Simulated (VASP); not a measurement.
# La2Sb with and without spin-orbit coupling, part 3 of 6

Aim: run bands, DOS and a relaxation of La2Sb twice, without and with spin-orbit coupling. All runs use PBEsol. The start is a cell from a database of measured crystal structures.

VASP 6.6.1, plane waves and PAW; the level of theory is named at each step.

Still holding for the runs below: The k-mesh is coarse for a metal.

So far. Step 2 (Reference run): The pressure is -1.60 GPa and the largest force 0.072 eV/Å, so the cell is not at a minimum at these settings. Step 3 (Band structure (PBEsol)): There is no gap at this level.

### 4. Band structure (PBEsol + SOC)

This step: PBEsol, spin-orbit coupling; plane waves and PAW (La, Sb) (VASP 6.6.1).

Levels along the symmetry lines show where the bands peak and cross; KPOINTS_OPT computes them in the converged potential. Spin-orbit coupling needs spinors and the noncollinear program, where each band holds one electron.

INCAR

```
SYSTEM = La2Sb
PREC = Accurate
ENCUT = 400
EDIFF = 1E-06
NELM = 100
ISMEAR = -1
SIGMA = 0.05
LREAL = .FALSE.
ALGO = Normal
GGA = PS
LNONCOLLINEAR = .TRUE.
MAGMOM = 0 0 0 0 0 0 0 0 0 0 0 0 0 0 0 0 0 0
NBANDS = 66
GGA_COMPAT = .FALSE.
LASPH = .TRUE.
LSORBIT = .TRUE.
LMAXMIX = 6
LORBIT = 11
LWAVE = .FALSE.
LCHARG = .FALSE.
KPAR = 4
```

POSCAR

```
La2Sb
1.0
    0.0000000000     -4.6290000000      0.0000000000
   -4.6290000000      0.0000000000      0.0000000000
    2.3145000000     -2.3145000000     -9.0490000000
La Sb
4 2
Direct
    0.5000000000      0.0000000000      0.0000000000
    0.0000000000      0.5000000000      0.0000000000
    0.3203000000      0.6797000000      0.3594000000
    0.6797000000      0.3203000000      0.6406000000
    0.1377000000      0.8623000000      0.7246000000
    0.8623000000      0.1377000000      0.2754000000
```

KPOINTS

```
Automatic mesh
0
Gamma
6 6 6
0 0 0
```

KPOINTS_OPT

```
Line mode
16
Line-mode
Reciprocal
  0.00000000   0.00000000   0.00000000 GAMMA
 -0.50000000  -0.50000000   0.00000000 X

 -0.50000000  -0.50000000   0.00000000 X
 -0.46728980  -0.53271020   0.03271020 Y

 -0.46728980  -0.53271020   0.03271020 Y
  0.00000000  -0.53271020   0.26635510 S

  0.00000000  -0.53271020   0.26635510 S
  0.00000000   0.00000000   0.00000000 GAMMA

  0.00000000   0.00000000   0.00000000 GAMMA
  0.00000000   0.00000000  -0.50000000 Z

  0.00000000   0.00000000  -0.50000000 Z
  0.00000000  -0.46728980  -0.26635510 S1

  0.00000000  -0.46728980  -0.26635510 S1
  0.00000000  -0.50000000   0.00000000 N

  0.00000000  -0.50000000   0.00000000 N
 -0.50000000  -0.50000000  -0.25000000 P

 -0.50000000  -0.50000000  -0.25000000 P
 -0.46728980  -0.46728980  -0.50000000 Y1

 -0.46728980  -0.46728980  -0.50000000 Y1
  0.00000000   0.00000000  -0.50000000 Z

 -0.50000000  -0.50000000   0.00000000 X
 -0.50000000  -0.50000000  -0.25000000 P
```

PAW data sets: La and Sb (PBE family, release 64).

Started as:

```sh
> mpirun -np 4 vasp_ncl
```

Output:

```text
[... set-up lines as in an earlier step ...]
 entering main loop
       N       E                     dE             d eps       ncg     rms          rms(c)
DAV:   1     0.673521787850E+03    0.67352E+03   -0.15093E+04  3984   0.171E+03
DAV:   2     0.160514839369E+03   -0.51301E+03   -0.49913E+03  5776   0.433E+02
DAV:   3    -0.936763647758E+01   -0.16988E+03   -0.16721E+03  6664   0.305E+02
DAV:   4    -0.333537699611E+02   -0.23986E+02   -0.23354E+02  6966   0.138E+02
DAV:   5    -0.376757656760E+02   -0.43220E+01   -0.42025E+01  7856   0.550E+01    0.855E+00
DAV:   6    -0.375132117133E+02    0.16255E+00   -0.32195E+01  7832   0.359E+01    0.555E+00
DAV:   7    -0.373033674403E+02    0.20984E+00   -0.10239E+01  7794   0.257E+01    0.304E+00
DAV:   8    -0.374541633326E+02   -0.15080E+00   -0.26483E+00  7368   0.114E+01    0.139E+00
DAV:   9    -0.373832793037E+02    0.70884E-01   -0.89005E-01  7568   0.698E+00    0.536E-01
DAV:  10    -0.373896862177E+02   -0.64069E-02   -0.99007E-02  7248   0.261E+00    0.286E-01
DAV:  11    -0.373932357178E+02   -0.35495E-02   -0.31626E-02  7872   0.135E+00    0.193E-01
DAV:  12    -0.373925201374E+02    0.71558E-03   -0.11186E-02  7672   0.763E-01    0.109E-01
DAV:  13    -0.373930575047E+02   -0.53737E-03   -0.41160E-03  7704   0.466E-01    0.724E-02
DAV:  14    -0.373931968244E+02   -0.13932E-03   -0.10076E-03  7920   0.238E-01    0.466E-02
DAV:  15    -0.373932733168E+02   -0.76492E-04   -0.67545E-04  7384   0.183E-01    0.269E-02
DAV:  16    -0.373932908180E+02   -0.17501E-04   -0.19899E-04  7816   0.108E-01    0.102E-02
DAV:  17    -0.373932981120E+02   -0.72940E-05   -0.94382E-05  6904   0.634E-02    0.401E-03
DAV:  18    -0.373933011270E+02   -0.30151E-05   -0.34118E-05  5816   0.435E-02    0.241E-03
DAV:  19    -0.373933022455E+02   -0.11184E-05   -0.90377E-06  4096   0.230E-02    0.165E-03
DAV:  20    -0.373933028660E+02   -0.62053E-06   -0.32197E-06  3648   0.185E-02
   1 F= -.37393303E+02 E0= -.37359127E+02  d E =-.683524E-01  mag=    -0.0000    -0.0000     0.0000
 Start KPOINTS_OPT (optional k-point list driver)
k-point batch [1-30\176]
       N       E                     dE             ncg
DAV:   1     0.127401063748E+05   -0.18525E+05     3960
DAV:   2    -0.243439779938E+04   -0.15175E+05     5832
DAV:   3    -0.754924717461E+04   -0.51148E+04     6680
DAV:   4    -0.830261402318E+04   -0.75337E+03     6920
DAV:   5    -0.841429503747E+04   -0.11168E+03     7888
DAV:   6    -0.843909384906E+04   -0.24799E+02     7880
DAV:   7    -0.844598373881E+04   -0.68899E+01     7920
DAV:   8    -0.844795535392E+04   -0.19716E+01     7888
DAV:   9    -0.844853556108E+04   -0.58021E+00     7920
DAV:  10    -0.844871295914E+04   -0.17740E+00     7888
DAV:  11    -0.844876868287E+04   -0.55724E-01     7920
DAV:  12    -0.844878655774E+04   -0.17875E-01     7888
DAV:  13    -0.844879235585E+04   -0.57981E-02     7736
DAV:  14    -0.844879425513E+04   -0.18993E-02     6544
DAV:  15    -0.844879487799E+04   -0.62286E-03     4960
DAV:  16    -0.844879508377E+04   -0.20577E-03     4224
DAV:  17    -0.844879515223E+04   -0.68468E-04     4056
DAV:  18    -0.844879517523E+04   -0.22998E-04     3712
DAV:  19    -0.844879518298E+04   -0.77486E-05     3600
DAV:  20    -0.844879518568E+04   -0.27037E-05     3600
DAV:  21    -0.844879518626E+04   -0.57997E-06     2984
[...]
k-point batch [151-176\176]
       N       E                     dE             ncg
DAV:   1     0.157659380401E+05   -0.16234E+05     3432
DAV:   2     0.263610403746E+04   -0.13130E+05     5088
DAV:   3    -0.176772329044E+04   -0.44038E+04     5800
DAV:   4    -0.240843434201E+04   -0.64071E+03     5924
DAV:   5    -0.250232916468E+04   -0.93895E+02     6856
DAV:   6    -0.252425255136E+04   -0.21923E+02     6832
DAV:   7    -0.253041064996E+04   -0.61581E+01     6856
DAV:   8    -0.253215042466E+04   -0.17398E+01     6824
DAV:   9    -0.253264614205E+04   -0.49572E+00     6856
DAV:  10    -0.253279378077E+04   -0.14764E+00     6832
DAV:  11    -0.253283911787E+04   -0.45337E-01     6856
DAV:  12    -0.253285338962E+04   -0.14272E-01     6824
DAV:  13    -0.253285795142E+04   -0.45618E-02     6632
DAV:  14    -0.253285943195E+04   -0.14805E-02     5560
DAV:  15    -0.253285991064E+04   -0.47869E-03     4352
DAV:  16    -0.253286006648E+04   -0.15584E-03     3744
DAV:  17    -0.253286011741E+04   -0.50936E-04     3608
DAV:  18    -0.253286013414E+04   -0.16729E-04     3328
DAV:  19    -0.253286013974E+04   -0.55978E-05     3144
DAV:  20    -0.253286014160E+04   -0.18617E-05     3056
DAV:  21    -0.253286014196E+04   -0.35453E-06     2512
```

It took 24 min on 4 MPI ranks of Intel Xeon Platinum 8559C (Emerald Rapids), shared host; peak memory 3.9 GiB; 1.6 h of CPU time.

Parts of OUTCAR (step 4):

```text
The static configuration has the point symmetry D_4h.

 Found     30 irreducible k-points:

   k-points           NKPTS =     30   k-points in BZ     NKDIM =     30   number of bands    NBANDS=     66

   NELECT =      54.0000    total number of electrons

 E-fermi :   8.1815

 k-point     1 :       0.0000    0.0000    0.0000
  band No.  band energies     occupation
    ...
     54       7.4990      1.00000
     55       7.8580      0.99846
     56       7.8580      0.99846
     57       8.1533      0.63770
     58       8.1533      0.63770
     59       8.7257      0.00002
     60       8.7257      0.00002
     61       8.8282      0.00000
     62       8.8282      0.00000
     63       9.4921      0.00000
    ...

 k-point     2 :       0.1667    0.0000    0.0000
  band No.  band energies     occupation
    ...
     52       7.6749      0.99996
     53       7.7036      0.99993
     54       7.7036      0.99993
     55       7.9682      0.98618
     56       7.9682      0.98618
     57       8.4661      0.00337
     58       8.4661      0.00337
     59       8.6438      0.00010
     60       8.6438      0.00010
     61       8.8431      0.00000
    ...

  Total       -2.1251378     -2.1251378     -1.6650786      0.0000000      0.0000000      0.0000000
  in kB      -17.5599278    -17.5599278    -13.7584775      0.0000000      0.0000000      0.0000000
  external PRESSURE =     -16.2927777 kB  Pullay stress =       0.0000000 kB

 POSITION                                       TOTAL-FORCE (eV/Angst)
 -----------------------------------------------------------------------------------
      0.00000     -2.31450      0.00000        -0.000000     -0.000000     -0.000000
     -2.31450      0.00000      0.00000         0.000000      0.000000     -0.000000
     -2.31450     -2.31450     -3.25221         0.000000     -0.000000      0.072245
     -0.00000     -4.62900     -5.79679        -0.000000      0.000000     -0.072245
     -2.31450     -2.31450     -6.55691        -0.000000      0.000000     -0.055192
     -0.00000     -4.62900     -2.49209         0.000000     -0.000000      0.055192
 -----------------------------------------------------------------------------------
    total drift:                                0.000000     -0.000000     -0.000000

  FREE ENERGIE OF THE ION-ELECTRON SYSTEM (eV)
  ---------------------------------------------------
  free  energy   TOTEN  =       -37.3933028660 eV

  energy  without entropy=      -37.3249504709  energy(sigma->0) =      -37.35912667

 Spin-Orbit-Coupling matrix elements
 Ion:    1  E_soc:     -0.6019667
 Ion:    2  E_soc:     -0.6019667
 Ion:    3  E_soc:     -0.5978857
 Ion:    4  E_soc:     -0.5978857
 Ion:    5  E_soc:     -0.1248557
 Ion:    6  E_soc:     -0.1248557

 total charge
# of ion       s       p       d       f       tot
--------------------------------------------------
    1        2.056   5.551   0.978   0.132   8.717
    2        2.056   5.551   0.978   0.132   8.717
    3        2.030   5.622   0.736   0.085   8.473
    4        2.030   5.622   0.736   0.085   8.473
    5        1.112   1.380   0.021   0.000   2.513
    6        1.112   1.380   0.021   0.000   2.513
--------------------------------------------------
tot         10.397  25.105   3.472   0.433  39.407

 magnetization (x)
# of ion       s       p       d       f       tot
--------------------------------------------------
    1        0.000  -0.000   0.000   0.000  -0.000
    2       -0.000   0.000   0.000   0.000  -0.000
    3        0.000   0.000   0.000  -0.000  -0.000
    4        0.000   0.000   0.000  -0.000  -0.000
    5        0.000  -0.000   0.000   0.000  -0.000
    6        0.000   0.000   0.000   0.000   0.000
--------------------------------------------------
tot         -0.000  -0.000   0.000  -0.000  -0.000

 magnetization (y)
# of ion       s       p       d       f       tot
--------------------------------------------------
    1        0.000   0.000   0.000  -0.000  -0.000
    2       -0.000   0.000   0.000  -0.000  -0.000
    3        0.000   0.000   0.000   0.000   0.000
    4        0.000   0.000   0.000   0.000   0.000
    5       -0.000  -0.000   0.000   0.000  -0.000
    6       -0.000   0.000   0.000   0.000   0.000
--------------------------------------------------
tot         -0.000   0.000   0.000  -0.000  -0.000

 magnetization (z)
# of ion       s       p       d       f       tot
--------------------------------------------------
    1       -0.000   0.000  -0.000   0.000  -0.000
    2       -0.000   0.000   0.000  -0.000  -0.000
    3        0.000   0.000   0.000   0.000   0.000
    4        0.000   0.000   0.000   0.000   0.000
    5        0.000   0.000   0.000   0.000   0.000
    6        0.000   0.000   0.000   0.000   0.000
--------------------------------------------------
tot         -0.000   0.000  -0.000   0.000  -0.000

[... 7 parts as in an earlier step ...]

[... 5 further parts left out ...]
```

This step gave:

| Property | Result |
| --- | --- |
| SCF cycles | 20 |
| bands | 66 |
| free energy (TOTEN) | -37.39 eV |
| energy at zero smearing | -37.36 eV |
| Fermi energy | 8.181 eV |
| pressure | -1.629 GPa |

On-site spin-orbit energy by atom:

| atom | on-site spin-orbit energy (eV) |
| --- | --- |
| La1 | -0.602 |
| La2 | -0.602 |
| La3 | -0.598 |
| La4 | -0.598 |
| Sb5 | -0.125 |
| Sb6 | -0.125 |

Electronic bands along the path, in eV, zero at the Fermi level; # counts the bands kept:

| point | #19 | #20 | #21 | #22 | #23 | #24 | #25 | #26 |
| --- | --- | --- | --- | --- | --- | --- | --- | --- |
| Γ | -0.89 | -0.89 | -0.68 | -0.68 | -0.32 | -0.32 | -0.03 | -0.03 |
| 0.47 of the way | -0.40 | -0.40 | -0.26 | -0.26 | -0.22 | -0.22 | 0.72 | 0.72 |
| X | -0.31 | -0.31 | -0.09 | -0.09 | 0.12 | 0.12 | 0.24 | 0.24 |
| 0.47 of the way | -0.31 | -0.31 | -0.09 | -0.09 | 0.11 | 0.11 | 0.25 | 0.25 |
| Y | -0.31 | -0.31 | -0.08 | -0.08 | 0.10 | 0.10 | 0.28 | 0.28 |
| 0.47 of the way | -0.27 | -0.27 | 0.15 | 0.15 | 0.15 | 0.15 | 0.49 | 0.49 |
| S | -0.04 | -0.04 | 0.03 | 0.03 | 0.48 | 0.48 | 0.87 | 0.87 |
| 0.47 of the way | -0.30 | -0.30 | -0.01 | -0.01 | 0.11 | 0.11 | 0.15 | 0.15 |
| Γ | -0.89 | -0.89 | -0.68 | -0.68 | -0.32 | -0.32 | -0.03 | -0.03 |
| 0.47 of the way | -0.81 | -0.81 | -0.76 | -0.76 | -0.45 | -0.45 | 0.22 | 0.22 |
| Z | -0.89 | -0.89 | -0.58 | -0.58 | -0.45 | -0.45 | 0.52 | 0.52 |
| 0.47 of the way | -0.21 | -0.21 | -0.17 | -0.17 | 0.07 | 0.07 | 0.30 | 0.30 |
| S1 | -0.04 | -0.04 | 0.03 | 0.03 | 0.48 | 0.48 | 0.87 | 0.87 |
| 0.53 of the way | -0.06 | -0.06 | 0.01 | 0.01 | 0.45 | 0.45 | 0.75 | 0.75 |
| N | -0.07 | -0.07 | 0.01 | 0.01 | 0.45 | 0.45 | 0.67 | 0.67 |
| 0.47 of the way | -0.18 | -0.18 | -0.01 | -0.01 | 0.29 | 0.29 | 0.60 | 0.60 |
| P | -0.23 | -0.23 | -0.22 | -0.22 | 0.20 | 0.20 | 0.20 | 0.20 |
| 0.47 of the way | -0.29 | -0.29 | -0.15 | -0.15 | 0.15 | 0.15 | 0.24 | 0.24 |
| Y1 | -0.31 | -0.31 | -0.08 | -0.08 | 0.10 | 0.10 | 0.28 | 0.28 |
| 0.47 of the way | -0.30 | -0.30 | -0.27 | -0.27 | -0.04 | -0.04 | 0.61 | 0.61 |
| Z | -0.89 | -0.89 | -0.58 | -0.58 | -0.45 | -0.45 | 0.52 | 0.52 |
| jump to X | -0.31 | -0.31 | -0.09 | -0.09 | 0.12 | 0.12 | 0.24 | 0.24 |
| 0.47 of the way | -0.29 | -0.29 | -0.14 | -0.14 | 0.15 | 0.15 | 0.23 | 0.23 |
| P | -0.23 | -0.23 | -0.22 | -0.22 | 0.20 | 0.20 | 0.20 | 0.20 |

Of the projections kept (La, Sb), the largest for each band there; the rest of the weight can lie on other orbitals:

| point | #19 | #20 | #21 | #22 | #23 | #24 | #25 | #26 |
| --- | --- | --- | --- | --- | --- | --- | --- | --- |
| Γ | La 1.00 | La 1.00 | La 0.96 | La 0.96 | La 0.87 | La 0.87 | La 0.95 | La 0.95 |
| X | La 0.91 | La 0.91 | La 0.98 | La 0.98 | La 0.98 | La 0.98 | La 1.00 | La 1.00 |
| Y | La 0.92 | La 0.92 | La 0.98 | La 0.98 | La 0.98 | La 0.98 | La 1.00 | La 1.00 |
| S | La 0.98 | La 0.98 | La 0.97 | La 0.97 | La 0.98 | La 0.98 | La 0.96 | La 0.96 |
| Γ | La 1.00 | La 1.00 | La 0.96 | La 0.96 | La 0.87 | La 0.87 | La 0.95 | La 0.95 |
| Z | La 1.00 | La 1.00 | Sb 0.64 | Sb 0.64 | La 0.91 | La 0.91 | La 0.96 | La 0.96 |

Force by atom:

| atom | x (eV/Å) | y (eV/Å) | z (eV/Å) | size |
| --- | --- | --- | --- | --- |
| La1 | 0.0000 | 0.0000 | 0.0000 | 0.0000 |
| La2 | 0.0000 | 0.0000 | 0.0000 | 0.0000 |
| La3 | 0.0000 | 0.0000 | 0.0722 | 0.0722 |
| La4 | 0.0000 | 0.0000 | -0.0722 | 0.0722 |
| Sb5 | 0.0000 | 0.0000 | -0.0552 | 0.0552 |
| Sb6 | 0.0000 | 0.0000 | 0.0552 | 0.0552 |

There is no gap at this level. Without the coupling there was no gap either. The run took 4.2 times the core time, with 66 spinor bands against 43.

Of the bands kept, 8 cross the Fermi level on this path (spinor bands, one electron each).

[end of part 3 of 6]

[Lines on the potential files, build, host, timing and source positions are cut from VASP's logs without a mark.]

[Logs are printed without paths, hosts, clocks, repeated set-up lines and the standing remarks that a program may print on its own settings, such as how far it seeks lower states.]

[Hosts, paths, dates, database ids (printed as entryN), source tags and the programs' standing remarks are cut or masked in the printed files.]

[A measured line is paired with the nearest computed mode of its activity, which favours agreement.]

[In band tables of VASP the shares of atoms and orbitals are scaled to a sum of 1 inside the atoms' spheres.]
